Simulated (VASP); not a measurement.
# Hf2SnC (P6_3/mmc) in VASP: further runs, part 2 of 2

VASP 6.6.1. The steps go on from the part before.

### 3 Single point, PBEsol (14.92 Å³/atom)

This run uses another cell than the first one, of 14.92 Å³/atom.

Contents of INCAR:

```
SYSTEM = Hf2SnC
PREC = Accurate
ENCUT = 520
EDIFF = 1E-6
ISMEAR = 0
SIGMA = 0.1
LREAL = .FALSE.
LASPH = .TRUE.
NELM = 60
ALGO = Normal
ISIF = 2
LWAVE = .FALSE.
LCHARG = .FALSE.
GGA = PS
NBANDS = 48
```

Contents of KPOINTS:

```
Automatic mesh
0
G
  12 12 4
  0 0 0
```

Contents of POSCAR:

```
Hf2SnC
1.0
    3.1506806154      0.0000000000      0.0000000000
   -1.5753403077      2.7285694521      0.0000000000
    0.0000000000      0.0000000000     13.8881500185
Hf Sn C
4 2 2
Direct
    0.3333333333      0.6666666667      0.0881160025
    0.6666666667      0.3333333333      0.5881160025
    0.6666666667      0.3333333333      0.9118839975
    0.3333333333      0.6666666667      0.4118839975
    0.3333333333      0.6666666667      0.7500000000
    0.6666666667      0.3333333333      0.2500000000
    0.0000000000      0.0000000000      0.0000000000
    0.0000000000      0.0000000000      0.5000000000
```

Potentials or basis: VASP PAW PBE potentials, release 64 (Hf_pv, Sn_d, C).

Started as:

```console
cat potpaw_PBE.64/Hf_pv/POTCAR potpaw_PBE.64/Sn_d/POTCAR potpaw_PBE.64/C/POTCAR > POTCAR
mpirun -np 1 vasp_std > vasp.out
```

OUTCAR:

```text
SYSTEM = Hf2SnC
   PREC = Accurate
   ENCUT = 520
   EDIFF = 1E-6
   ISMEAR = 0
   LREAL = .FALSE.
   LASPH = .TRUE.
   NELM = 60
   ISIF = 2
   GGA = PS

 ion  position               nearest neighbor table
   1  0.333  0.667  0.088-   7 2.19   7 2.19   7 2.19   6 2.89   6 2.89   6 2.89   3 3.05   3 3.05
                             3 3.05
   2  0.667  0.333  0.588-   8 2.19   8 2.19   8 2.19   5 2.89   5 2.89   5 2.89   4 3.05   4 3.05
                             4 3.05
   3  0.667  0.333  0.912-   7 2.19   7 2.19   7 2.19   5 2.89   5 2.89   5 2.89   1 3.05   1 3.05
                             1 3.05
   4  0.333  0.667  0.412-   8 2.19   8 2.19   8 2.19   6 2.89   6 2.89   6 2.89   2 3.05   2 3.05
                             2 3.05
   5  0.333  0.667  0.750-   2 2.89   3 2.89   2 2.89   3 2.89   2 2.89   3 2.89
   6  0.667  0.333  0.250-   1 2.89   4 2.89   1 2.89   4 2.89   1 2.89   4 2.89
   7  0.000  0.000  0.000-   1 2.19   3 2.19   1 2.19   3 2.19   3 2.19   1 2.19
   8  0.000  0.000  0.500-   2 2.19   4 2.19   4 2.19   2 2.19   2 2.19   4 2.19

  LATTYP: Found a hexagonal cell.
 ALAT       =     3.1506806154
 C/A-ratio  =     4.4079840878

  Lattice vectors:

 A1 = (   3.1506806154,   0.0000000000,   0.0000000000)
 A2 = (  -1.5753403077,   2.7285694521,   0.0000000000)
 A3 = (   0.0000000000,   0.0000000000,  13.8881500185)

Analysis of symmetry for initial positions (statically):
=====================================================================
 Subroutine PRICEL returns:
 Original cell was already a primitive cell.

 Routine SETGRP: Setting up the symmetry group for a
 hexagonal supercell.

 Subroutine GETGRP returns: Found 24 space group operations
 (whereof 12 operations were pure point group operations)
 out of a pool of 24 trial point group operations.

The static configuration has the point symmetry D_3d.
 The point group associated with its full space group is D_6h.

Analysis of symmetry for dynamics (positions and initial velocities):
=====================================================================
 Subroutine PRICEL returns:
[... 145 lines left out ...]
  Thomas-Fermi vector in A             =   2.530441
   LORBIT       =      0    0 simple, 1 ext, 2 COOP (PROOUT), +10 PAW based schemes
   GGA     = PS    functional components
   LHFCALC =     F    Hartree Fock is set to
   AEXX    =    0.0000 exact exchange contribution
   IVDW    =     0    specifies the selected vdW correction
   LEPSILON=     F    determine dielectric tensor
   LRPA    =     F    only Hartree local field effects (RPA)
 non-spin polarized calculation
 Gauss-broadening in eV      SIGMA  =   0.10
  energy-cutoff  :      520.00
  volume of cell :      119.39
 maximum number of plane-waves:      3246
 NGX is ok and might be reduce to    24
   NGX = 11   NGY = 11   NGZ = 51

 number of electron      76.0000010 magnetization

 Free energy of the ion-electron system (eV)
  ---------------------------------------------------
  ext. energy  EPLUGINS =         0.00000000
  ---------------------------------------------------
  free energy    TOTEN  =       -75.51376624 eV

  energy without entropy =      -75.49881700  energy(sigma->0) =      -75.50629162

 E-fermi :   8.6612     XC(G=0): -12.5526

 val. band max:        8.6358762321   @ k =   0.0833   0.0833   0.2500
 cond. band min:       8.6646912428   @ k =   0.0833   0.0833   0.5000
 fundamental gap:      0.0288150107
 Fermi energy:         8.6612122327

 k-point     1 :       0.0000    0.0000    0.0000
  band No.  band energies     occupation
      1     -21.8588      2.00000
      2     -21.8423      2.00000
      3     -21.1801      2.00000
      4     -21.1602      2.00000
      5     -20.9741      2.00000
      6     -20.9741      2.00000
[... 1213 lines left out ...]
     47      12.7762      0.00000
     48      13.0702      0.00000

 [... further k-points ...]
[... 5 lines left out ...]
  --------------------------------------------------------------------------------------
  -------------------------------------------------------------------------------------
  Total       18.7996298     18.7996298     18.7793460     -0.0000000      0.0000000      0.0000000
  in kB      252.2760871    252.2760871    252.0038945     -0.0000000      0.0000000      0.0000000
  external PRESSURE =     252.1853563 kB  Pullay stress =       0.0000000 kB

 VOLUME and BASIS-vectors are now :
 -----------------------------------------------------------------------------
  energy-cutoff  :      520.00
  volume of cell :      119.39
      direct lattice vectors                 reciprocal lattice vectors
     3.150680615  0.000000000  0.000000000     0.317391739  0.183246206  0.000000000
    -1.575340308  2.728569452  0.000000000     0.000000000  0.366492412  0.000000000
     0.000000000  0.000000000 13.888150018     0.000000000  0.000000000  0.072003831

 POSITION                                       TOTAL-FORCE (eV/Angst)
 -----------------------------------------------------------------------------------
     -0.00000      1.81905      1.22377        -0.000000     -0.000000     -0.048824
      1.57534      0.90952      8.16784         0.000000      0.000000     -0.048824
      1.57534      0.90952     12.66438         0.000000      0.000000      0.048824
     -0.00000      1.81905      5.72031        -0.000000     -0.000000      0.048824
     -0.00000      1.81905     10.41611        -0.000000     -0.000000      0.000000
      1.57534      0.90952      3.47204         0.000000     -0.000000      0.000000
      0.00000      0.00000      0.00000         0.000000     -0.000000      0.000000
      0.00000      0.00000      6.94408         0.000000     -0.000000      0.000000
 -----------------------------------------------------------------------------------
    total drift:                               -0.000000      0.000000     -0.000000

  FREE ENERGIE OF THE ION-ELECTRON SYSTEM (eV)
  ---------------------------------------------------
  free  energy   TOTEN  =       -75.5137662436 eV

  energy  without entropy=      -75.4988169957  energy(sigma->0) =      -75.50629162
```

OSZICAR:

```text
N       E                     dE             d eps       ncg     rms          rms(c)
DAV:   1     0.740281306208E+03    0.74028E+03   -0.37608E+04  5808   0.211E+03
DAV:   2     0.282441700908E+02   -0.71204E+03   -0.68276E+03  5536   0.602E+02
DAV:   3    -0.775898361554E+02   -0.10583E+03   -0.10128E+03  6352   0.172E+02
DAV:   4    -0.845078331676E+02   -0.69180E+01   -0.67987E+01  6984   0.417E+01
DAV:   5    -0.847459742928E+02   -0.23814E+00   -0.23769E+00  6984   0.805E+00    0.131E+02
DAV:   6    -0.753956628553E+02    0.93503E+01   -0.41451E+01  6408   0.234E+01    0.778E+01
DAV:   7    -0.756203536892E+02   -0.22469E+00   -0.74562E+00  6392   0.111E+01    0.185E+01
DAV:   8    -0.755281782000E+02    0.92175E-01   -0.74933E-01  6448   0.395E+00    0.396E+00
DAV:   9    -0.755150378568E+02    0.13140E-01   -0.13195E-01  6952   0.165E+00    0.112E+00
DAV:  10    -0.755137718814E+02    0.12660E-02   -0.19943E-02  6688   0.803E-01    0.368E-01
DAV:  11    -0.755137811668E+02   -0.92854E-05   -0.14339E-03  6648   0.201E-01    0.115E-01
DAV:  12    -0.755137720729E+02    0.90939E-05   -0.21309E-04  6896   0.689E-02    0.565E-02
DAV:  13    -0.755137663126E+02    0.57603E-05   -0.74758E-05  7096   0.370E-02    0.149E-02
DAV:  14    -0.755137665998E+02   -0.28725E-06   -0.14776E-05  5480   0.137E-02    0.101E-02
DAV:  15    -0.755137662436E+02    0.35627E-06   -0.12455E-06  4680   0.548E-03
   1 F= -.75513766E+02 E0= -.75506292E+02  d E =-.149492E-01
```

Wall time 2.8 min (1 thread of Intel Xeon 6975P-C (Granite Rapids), shared host); peak memory 0.42 GiB.

What came out:

```
Free energy            : -75.5138 eV
Pressure               : 25.2 GPa
Largest force          : 0.049 eV/Å
Band gap on the k mesh : zero (bands 38 and 39 overlap by 1.97 eV)
```

Forces in eV/Å, atoms in the order of the input:
```
Hf   0.000  0.000 -0.049
Hf   0.000  0.000 -0.049
Hf   0.000  0.000  0.049
Hf   0.000  0.000  0.049
Sn   0.000  0.000  0.000
Sn   0.000  0.000  0.000
C    0.000  0.000  0.000
C    0.000  0.000  0.000
```

Caveat: the cell stands under pressure; the PAW data sets were made with another functional, which shifts forces and pressure a little; spin-orbit coupling is left out, which moves the levels of the heavy elements.

The gap in the log of VASP goes by the Fermi energy; the results here count the filled bands.